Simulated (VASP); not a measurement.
# CsGeBr3 (R3m) in VASP: further runs

The runs below take CsGeBr3 through single point, with PBEsol.

All numbers are computed with VASP 6.6.1; they aren't measurements. Logs are shortened: lines on timing, memory, paths and dates and some standing lists are left out, and cuts for length are marked.

### 1 The cell of the first run

The structure is trigonal, space group R3m (No. 160). Conventional cell: a = 7.939 Å, b = 7.939 Å, c = 10.038 Å, α = 90.00°, β = 90.00°, γ = 120.00°. Within 5.3 Å of Cs (site symmetry 3m) lie 12 Br at 3.97 to 4.10 Å and 8 Ge at 4.78 to 5.26 Å. Within 3.4 Å of Ge (site symmetry 3m) lie 6 Br at 2.55 to 3.15 Å. Within 3.4 Å of Br (site symmetry m) lie 2 Ge at 2.55 to 3.15 Å.

### 2 Single point, PBEsol

Input file INCAR:

```
SYSTEM = CsGeBr3
  ALGO = Normal
  EDIFF = 1E-6
  ENCUT = 500
  GGA = PS
  GGA_COMPAT = .FALSE.
  ISIF = 2
  ISMEAR = 0
  LASPH = .TRUE.
  LCHARG = .TRUE.
  LELF = .TRUE.
  LREAL = .FALSE.
  LVHAR = .TRUE.
  LWAVE = .FALSE.
  NBANDS = 30
  NELM = 120
  PREC = Accurate
  SIGMA = 0.05
```

Input file KPOINTS:

```
k-points
0
G
  4 4 4
  0 0 0
```

Input file POSCAR:

```
CsGeBr3
1.0
    3.9692830000      2.2916670000      3.3460855633
   -3.9692830000      2.2916670000      3.3460855633
    0.0000000000     -4.5833330000      3.3460855633
Cs Ge Br
1 1 3
Direct
    0.0013040000      0.0013040000      0.0013040000
    0.4770830000      0.4770830000      0.4770830000
    0.0286680000      0.5054720000      0.5054720000
    0.5054720000      0.5054720000      0.0286680000
    0.5054720000      0.0286680000      0.5054720000
```

Potentials or basis: VASP PAW PBE potentials, release 64 (Cs_sv, Ge_d, Br).

Launch:

```sh
> cat potpaw_PBE.64/Cs_sv/POTCAR potpaw_PBE.64/Ge_d/POTCAR potpaw_PBE.64/Br/POTCAR > POTCAR
> mpirun -np 1 vasp_std > vasp.out
```

OUTCAR:

```text
SYSTEM = CsGeBr3
   EDIFF = 1E-6
   ENCUT = 500
   GGA = PS
   ISIF = 2
   ISMEAR = 0
   LASPH = .TRUE.
   LREAL = .FALSE.
   NELM = 120
   PREC = Accurate

 ion  position               nearest neighbor table
   1  0.001  0.001  0.001-
   2  0.477  0.477  0.477-   4 2.55   3 2.55   5 2.55
   3  0.029  0.505  0.505-   2 2.55
   4  0.505  0.505  0.029-   2 2.55
   5  0.505  0.029  0.505-   2 2.55

  LATTYP: Found a trigonal (rhomboedric) cell.
 ALAT       =     5.6747889816
 COS(alpha) =     0.0215138534

  Lattice vectors:

 A1 = (   3.9692830000,   2.2916670000,   3.3460855633)
 A2 = (  -3.9692830000,   2.2916670000,   3.3460855633)
 A3 = (   0.0000000000,  -4.5833330000,   3.3460855633)

Analysis of symmetry for initial positions (statically):
=====================================================================
 Subroutine PRICEL returns:
 Original cell was already a primitive cell.

 Routine SETGRP: Setting up the symmetry group for a
 trigonal (rhombohedral) supercell.

 Subroutine GETGRP returns: Found  6 space group operations
 (whereof  6 operations were pure point group operations)
 out of a pool of 12 trial point group operations.

The static configuration has the point symmetry C_3v.

Analysis of symmetry for dynamics (positions and initial velocities):
=====================================================================
 Subroutine PRICEL returns:
 Original cell was already a primitive cell.

 Routine SETGRP: Setting up the symmetry group for a
 trigonal (rhombohedral) supercell.

 Subroutine GETGRP returns: Found  6 space group operations
 (whereof  6 operations were pure point group operations)
 out of a pool of 12 trial point group operations.

The dynamic configuration has the point symmetry C_3v.

 Subroutine INISYM returns: Found  6 space group operations
 (whereof  6 operations are pure point group operations),
 and found     1 'primitive' translations

----------------------------------------------------------------------------------------

                                     Primitive cell

  volume of cell :     182.6215

  direct lattice vectors                    reciprocal lattice vectors
     3.969283000  2.291667000  3.346085563     0.125967335  0.072727273  0.099618884
    -3.969283000  2.291667000  3.346085563    -0.125967335  0.072727273  0.099618884
     0.000000000 -4.583333000  3.346085563     0.000000000 -0.145454545  0.099618906

  length of vectors
     5.674789315  5.674789315  5.674788982     0.176297895  0.176297895  0.176297905

  position of ions in fractional coordinates (direct lattice)
     0.001304000  0.001304000  0.001304000
     0.477083000  0.477083000  0.477083000
     0.028668000  0.505472000  0.505472000
     0.505472000  0.505472000  0.028668000
     0.505472000  0.028668000  0.505472000

  ion indices of the primitive-cell ions
   primitive index   ion index
                 1           1
                 2           2
                 3           3
                 4           4
                 5           5

----------------------------------------------------------------------------------------

 KPOINTS: k-points

Automatic generation of k-mesh.
 Grid dimensions read from file:
 generate k-points for:    4    4    4

 Generating k-lattice:

  Cartesian coordinates                     Fractional coordinates (reciprocal lattice)
     0.031491834  0.018181818  0.024904721     0.250000000  0.000000000 -0.000000000
    -0.031491834  0.018181818  0.024904721     0.000000000  0.250000000 -0.000000000
     0.000000000 -0.036363636  0.024904726     0.000000000  0.000000000  0.250000000

  Length of vectors
     0.044074474  0.044074474  0.044074476

  Shift w.r.t. Gamma in fractional coordinates (k-lattice)
     0.000000000  0.000000000  0.000000000

 Subroutine IBZKPT returns following result:
 ===========================================

 Found     13 irreducible k-points:

 Following reciprocal coordinates:
            Coordinates               Weight
  0.000000  0.000000  0.000000      1.000000
  0.250000  0.000000 -0.000000      6.000000
  0.500000  0.000000 -0.000000      3.000000
  0.250000  0.250000 -0.000000      6.000000
  0.500000  0.250000  0.000000     12.000000
 -0.250000  0.250000  0.000000      6.000000
  0.500000  0.500000 -0.000000      3.000000
  0.250000  0.250000  0.250000      2.000000
  0.500000  0.250000  0.250000      6.000000
 -0.250000  0.250000  0.250000      6.000000
  0.500000  0.500000  0.250000      6.000000
 -0.250000  0.500000  0.250000      6.000000
  0.500000  0.500000  0.500000      1.000000
   k-points           NKPTS =     13   k-points in BZ     NKDIM =     13   number of bands    NBANDS=     30
   number of dos      NEDOS =    301   number of ions     NIONS =      5
   total plane-waves  NPLWV =  74088
   dimension x,y,z NGX =    42 NGY =   42 NGZ =   42
   dimension x,y,z NGXF=    84 NGYF=   84 NGZF=   84
   ions per type =               1   1   3
[... 106 lines left out ...]
      1     -23.5724      2.00000
      2     -23.5721      2.00000
      3     -23.5501      2.00000
      4     -23.5500      2.00000
      5     -23.5384      2.00000
      6     -20.1767      2.00000
[... 22 lines left out ...]
     29       6.5834      0.00000
     30       6.9149      0.00000

 k-point     5 :       0.5000    0.2500    0.0000
  band No.  band energies     occupation
      1     -23.5724      2.00000
      2     -23.5718      2.00000
      3     -23.5501      2.00000
      4     -23.5499      2.00000
      5     -23.5384      2.00000
      6     -20.1757      2.00000
[... 22 lines left out ...]
     29       6.9148      0.00000
     30       7.3162      0.00000

 k-point     6 :      -0.2500    0.2500    0.0000
  band No.  band energies     occupation
      1     -23.5724      2.00000
      2     -23.5721      2.00000
      3     -23.5501      2.00000
      4     -23.5500      2.00000
      5     -23.5384      2.00000
      6     -20.1766      2.00000
[... 22 lines left out ...]
     29       6.4723      0.00000
     30       7.0361      0.00000

 k-point     7 :       0.5000    0.5000   -0.0000
  band No.  band energies     occupation
      1     -23.5723      2.00000
      2     -23.5716      2.00000
      3     -23.5501      2.00000
      4     -23.5499      2.00000
      5     -23.5384      2.00000
      6     -20.1748      2.00000
[... 22 lines left out ...]
     29       7.3817      0.00000
     30       7.4695      0.00000

 k-point     8 :       0.2500    0.2500    0.2500
  band No.  band energies     occupation
      1     -23.5721      2.00000
      2     -23.5721      2.00000
      3     -23.5500      2.00000
      4     -23.5500      2.00000
      5     -23.5384      2.00000
      6     -20.1758      2.00000
[... 22 lines left out ...]
     29       7.0983      0.00000
     30       7.0983      0.00000

 k-point     9 :       0.5000    0.2500    0.2500
  band No.  band energies     occupation
      1     -23.5721      2.00000
      2     -23.5718      2.00000
      3     -23.5500      2.00000
      4     -23.5499      2.00000
      5     -23.5384      2.00000
      6     -20.1749      2.00000
[... 22 lines left out ...]
     29       6.9176      0.00000
     30       7.0171      0.00000

 k-point    10 :      -0.2500    0.2500    0.2500
  band No.  band energies     occupation
      1     -23.5721      2.00000
      2     -23.5721      2.00000
      3     -23.5500      2.00000
      4     -23.5500      2.00000
      5     -23.5384      2.00000
      6     -20.1757      2.00000
[... 22 lines left out ...]
     29       7.0222      0.00000
     30       7.2363      0.00000

 k-point    11 :       0.5000    0.5000    0.2500
  band No.  band energies     occupation
      1     -23.5720      2.00000
      2     -23.5716      2.00000
      3     -23.5500      2.00000
      4     -23.5499      2.00000
      5     -23.5385      2.00000
      6     -20.1741      2.00000
[... 22 lines left out ...]
     29       6.6916      0.00000
     30       7.2131      0.00000

 k-point    12 :      -0.2500    0.5000    0.2500
  band No.  band energies     occupation
      1     -23.5721      2.00000
      2     -23.5718      2.00000
      3     -23.5501      2.00000
      4     -23.5500      2.00000
      5     -23.5384      2.00000
      6     -20.1748      2.00000
[... 22 lines left out ...]
     29       6.9519      0.00000
     30       7.1027      0.00000

 k-point    13 :       0.5000    0.5000    0.5000
  band No.  band energies     occupation
      1     -23.5717      2.00000
      2     -23.5717      2.00000
      3     -23.5499      2.00000
      4     -23.5499      2.00000
      5     -23.5385      2.00000
      6     -20.1734      2.00000
[... 22 lines left out ...]
     29       6.2944      0.00000
     30       7.6982      0.00000

------------------------ aborting loop because EDIFF is reached ----------------------------------------

  FORCE on cell =-STRESS in cart. coord.  units (eV):
  Direction    XX          YY          ZZ          XY          YZ          ZX
  --------------------------------------------------------------------------------------
  -------------------------------------------------------------------------------------
  Total       -0.7255973     -0.7255973     -0.6675663      0.0000000     -0.0000001      0.0000000
  in kB       -6.3658208     -6.3658211     -5.8567031      0.0000000     -0.0000006      0.0000000
  external PRESSURE =      -6.1961150 kB  Pullay stress =       0.0000000 kB

 VOLUME and BASIS-vectors are now :
 -----------------------------------------------------------------------------
  energy-cutoff  :      500.00
  volume of cell :      182.62
      direct lattice vectors                 reciprocal lattice vectors
     3.969283000  2.291667000  3.346085563     0.125967335  0.072727273  0.099618884
    -3.969283000  2.291667000  3.346085563    -0.125967335  0.072727273  0.099618884
     0.000000000 -4.583333000  3.346085563     0.000000000 -0.145454545  0.099618906

 POSITION                                       TOTAL-FORCE (eV/Angst)
 -----------------------------------------------------------------------------------
      0.00000      0.00000      0.01309         0.000000     -0.000000     -0.000453
      0.00000      0.00000      4.78908         0.000000      0.000000      0.059893
     -1.89257     -1.09268      3.47863        -0.015613     -0.009014     -0.019814
      0.00000      2.18535      3.47863         0.000000      0.018029     -0.019814
      1.89257     -1.09268      3.47863         0.015613     -0.009014     -0.019814
 -----------------------------------------------------------------------------------
    total drift:                                0.000000     -0.000009      0.001138

  FREE ENERGIE OF THE ION-ELECTRON SYSTEM (eV)
  ---------------------------------------------------
  free  energy   TOTEN  =       -16.9631093342 eV

  energy  without entropy=      -16.9631093342  energy(sigma->0) =      -16.96310933
```

It took 48 s on 1 thread of Intel Xeon (Emerald Rapids), shared host; peak memory 0.29 GiB.

What came out:

```
Free energy            : -16.9631 eV
Pressure               : -0.6 GPa
Largest force          : 0.060 eV/Å
Band gap on the k mesh : 1.13 eV
```

Forces on the atoms (eV/Å):
```
Cs   0.000  0.000  0.000
Ge   0.000  0.000  0.060
Br  -0.016 -0.009 -0.020
Br   0.000  0.018 -0.020
Br   0.016 -0.009 -0.020
```

Caveat: the PAW data sets were made with another functional, which shifts forces and pressure a little; spin-orbit coupling is left out, which moves the levels of the heavy elements.

### 3 Single point, PBEsol

This run uses another cell than the first one, of 36.65 Å³/atom.

Input file INCAR:

```
ALGO     = Normal         # electronic algorithm
EDIFF    = 1E-6           # SCF threshold, eV
ENCUT    = 500            # plane-wave cutoff, eV
GGA      = PS             # functional
GGA_COMPAT= F            
ISIF     = 2              # what is computed and relaxed
ISMEAR   = 0              # smearing method
LASPH    = T              # aspherical terms in the spheres
LCHARG   = F              # write CHGCAR
LREAL    = F              # projectors in reciprocal space
LWAVE    = F              # write WAVECAR
NBANDS   = 30             # bands
NELM     = 120            # most SCF steps
PREC     = Accurate       # precision mode
SIGMA    = 0.05           # smearing width, eV
```

Input file KPOINTS:

```
k-points
0
Gamma
  4 4 4
```

Edit POSCAR of step 2 so:

```diff
@@ -2,5 +2,5 @@
 1.0
-    3.9692830000      2.2916670000      3.3460855633
-   -3.9692830000      2.2916670000      3.3460855633
-    0.0000000000     -4.5833330000      3.3460855633
+    3.9692830000      2.2916670000      3.3572021267
+   -3.9692830000      2.2916670000      3.3572021267
+    0.0000000000     -4.5833330000      3.3572021267
 Cs Ge Br
```

Potentials or basis: VASP PAW PBE potentials, release 64 (Cs_sv, Ge_d, Br).

Launch:

```sh
> cat potpaw_PBE.64/Cs_sv/POTCAR potpaw_PBE.64/Ge_d/POTCAR potpaw_PBE.64/Br/POTCAR > POTCAR
> mpirun -np 1 vasp_std > vasp.out
```

Run time: 86 s. Hardware: 1 thread of Intel Xeon 8481C, shared host; peak memory 0.29 GiB.

It converged, with:

```
Free energy            : -16.9609 eV
Pressure               : -0.7 GPa
Largest force          : 0.033 eV/Å
Band gap on the k mesh : 1.15 eV
```

Forces in eV/Å, atoms in the order of the input:
```
Cs   0.000  0.000 -0.001
Ge   0.000  0.000  0.033
Br  -0.008 -0.005 -0.011
Br   0.000  0.010 -0.011
Br   0.008 -0.005 -0.011
```

Levels at points of the mesh, in eV from the valence-band top:
```csv
k point,band 20,band 21,band 22,band 23,band 24,band 25
"(0.00, 0.00, 0.00)",-2.18,-2.18,-2.15,2.93,3.85,3.85
"(0.50, 0.00, 0.00)",-2.44,-2.31,-1.57,2.13,4.44,4.61
"(0.50, 0.50, 0.00)",-2.50,-1.83,-0.76,1.66,1.83,4.59
"(0.50, 0.50, 0.50)",-1.83,-1.81,0.00,1.15,1.34,1.34
```

Caveat: the PAW data sets were made with another functional, which shifts forces and pressure a little; spin-orbit coupling is left out, which moves the levels of the heavy elements. A k mesh can miss the band edges.

### 4 Single point, PBEsol

This run uses another cell than the first one, of 36.77 Å³/atom.

Input file INCAR:

```
SYSTEM = CsGeBr3
  PREC = Accurate
  ENCUT = 500
  EDIFF = 1E-6
  ISMEAR = 0
  SIGMA = 0.05
  LREAL = .FALSE.
  LASPH = .TRUE.
  NELM = 120
  ALGO = Normal
  ISIF = 2
  LWAVE = .FALSE.
  LCHARG = .TRUE.
  GGA = PS
  LELF = .TRUE.
  LVHAR = .TRUE.
  NBANDS = 30
  GGA_COMPAT = .FALSE.
```

Input file KPOINTS:

```
regular mesh
0
G
  4 4 4
  0 0 0
```

Edit POSCAR of step 3 so:

```diff
@@ -2,5 +2,5 @@
 1.0
-    3.9692830000      2.2916670000      3.3572021267
-   -3.9692830000      2.2916670000      3.3572021267
-    0.0000000000     -4.5833330000      3.3572021267
+    3.9692830000      2.2916670000      3.3683186900
+   -3.9692830000      2.2916670000      3.3683186900
+    0.0000000000     -4.5833330000      3.3683186900
 Cs Ge Br
```

Launch:

```sh
> cat potpaw_PBE.64/Cs_sv/POTCAR potpaw_PBE.64/Ge_d/POTCAR potpaw_PBE.64/Br/POTCAR > POTCAR
> mpirun -np 1 vasp_std > vasp.out
```

It took 54 s on 1 thread of Intel Xeon 8481C, shared host; peak memory 0.29 GiB.

Results (log left out):

| Item | Value |
| --- | --- |
| Free energy | -16.9584 eV |
| Pressure | -0.7 GPa |
| Largest force | 0.006 eV/Å |
| Band gap on the k mesh | 1.17 eV |

Forces on the atoms (eV/Å):
```
Cs   0.000  0.000 -0.002
Ge   0.000  0.000  0.006
Br  -0.001 -0.001 -0.001
Br   0.000  0.002 -0.001
Br   0.001 -0.001 -0.001
```

Levels at points of the mesh, in eV from the valence-band top:
```
           k point  band 19  band 20  band 21  band 22  band 23  band 24  band 25  band 26
(0.00, 0.00, 0.00)    -2.27    -2.15    -2.15    -2.14     2.94     3.88     3.88     4.12
(0.50, 0.00, 0.00)    -2.44    -2.42    -2.28    -1.56     2.14     4.44     4.62     4.90
(0.50, 0.50, 0.00)    -2.52    -2.48    -1.81    -0.76     1.67     1.84     4.59     5.17
(0.50, 0.50, 0.50)    -1.80    -1.80    -1.79     0.00     1.17     1.36     1.36     4.48
```

Caveat: the PAW data sets were made with another functional, which shifts forces and pressure a little; spin-orbit coupling is left out, which moves the levels of the heavy elements. A k mesh can miss the band edges.

### 5 Single point, PBEsol

This run uses another cell than the first one, of 36.16 Å³/atom.

Input file INCAR:

```
SYSTEM = CsGeBr3
PREC = Accurate
ENCUT = 500
EDIFF = 1E-6
ISMEAR = 0
SIGMA = 0.05
LREAL = .FALSE.
LASPH = .TRUE.
NELM = 120
ALGO = Normal
ISIF = 2
LWAVE = .FALSE.
LCHARG = .FALSE.
GGA = PS
NBANDS = 30
GGA_COMPAT = .FALSE.
```

Input file KPOINTS:

```
Automatic mesh
0
G
  4 4 4
  0 0 0
```

Edit POSCAR of step 4 so:

```diff
@@ -2,5 +2,5 @@
 1.0
-    3.9692830000      2.2916670000      3.3683186900
-   -3.9692830000      2.2916670000      3.3683186900
-    0.0000000000     -4.5833330000      3.3683186900
+    3.9692830000      2.2916670000      3.3127358733
+   -3.9692830000      2.2916670000      3.3127358733
+    0.0000000000     -4.5833330000      3.3127358733
 Cs Ge Br
```

Launch:

```sh
> cat potpaw_PBE.64/Cs_sv/POTCAR potpaw_PBE.64/Ge_d/POTCAR potpaw_PBE.64/Br/POTCAR > POTCAR
> mpirun -np 1 vasp_std > vasp.out
```

Run time: 56 s. Hardware: 1 thread of Intel Xeon (Emerald Rapids), shared host; peak memory 0.28 GiB.

Results (log left out):

```
Free energy            : -16.9680 eV
Pressure               : -0.4 GPa
Largest force          : 0.141 eV/Å
Band gap on the k mesh : 1.07 eV
```

Forces on the atoms (eV/Å):
```
Cs   0.000  0.000  0.001
Ge   0.000  0.000  0.141
Br  -0.037 -0.021 -0.047
Br   0.000  0.043 -0.047
Br   0.037 -0.021 -0.047
```

Stress tensor (GPa, compression positive):
```
-0.49  0.00  0.00
 0.00 -0.49  0.00
 0.00  0.00 -0.34
```

Levels at points of the mesh, in eV from the valence-band top:
| k point | band 19 | band 20 | band 21 | band 22 | band 23 | band 24 | band 25 | band 26 |
| --- | --- | --- | --- | --- | --- | --- | --- | --- |
| (0.00, 0.00, 0.00) | -2.42 | -2.28 | -2.28 | -2.20 | 2.86 | 3.76 | 3.76 | 4.00 |
| (0.50, 0.00, 0.00) | -2.55 | -2.53 | -2.43 | -1.62 | 2.08 | 4.41 | 4.55 | 4.89 |
| (0.50, 0.50, 0.00) | -2.64 | -2.61 | -1.92 | -0.79 | 1.59 | 1.78 | 4.59 | 5.09 |
| (0.50, 0.50, 0.50) | -1.91 | -1.91 | -1.89 | 0.00 | 1.07 | 1.29 | 1.29 | 4.39 |

Caveat: the PAW data sets were made with another functional, which shifts forces and pressure a little; spin-orbit coupling is left out, which moves the levels of the heavy elements.

### 6 Summary

```csv
cell,gap on the mesh (eV),pressure (GPa),largest force (eV/Å)
"a = 5.675 Å, angles 88.8°, 5 atoms",1.13,-0.6,0.06
"a = 5.681 Å, angles 88.6°, 5 atoms",1.15,-0.7,0.03
"a = 5.688 Å, angles 88.5°, 5 atoms",1.17,-0.7,0.01
"a = 5.655 Å, angles 89.2°, 5 atoms",1.07,-0.4,0.14
```

Alike in all rows: task single point; level PBEsol; potentials or basis VASP PAW PBE potentials, release 64 (Cs_sv, Ge_d, Br); no spin polarisation; k mesh 4 × 4 × 4; cutoff (eV) 500; smearing gaussian 0.05 eV.

Caveats: the PAW data sets were made with another functional, which shifts forces and pressure a little; spin-orbit coupling is left out, which moves the levels of the heavy elements.

Absolute energies hang on the potentials; compare differences alone.
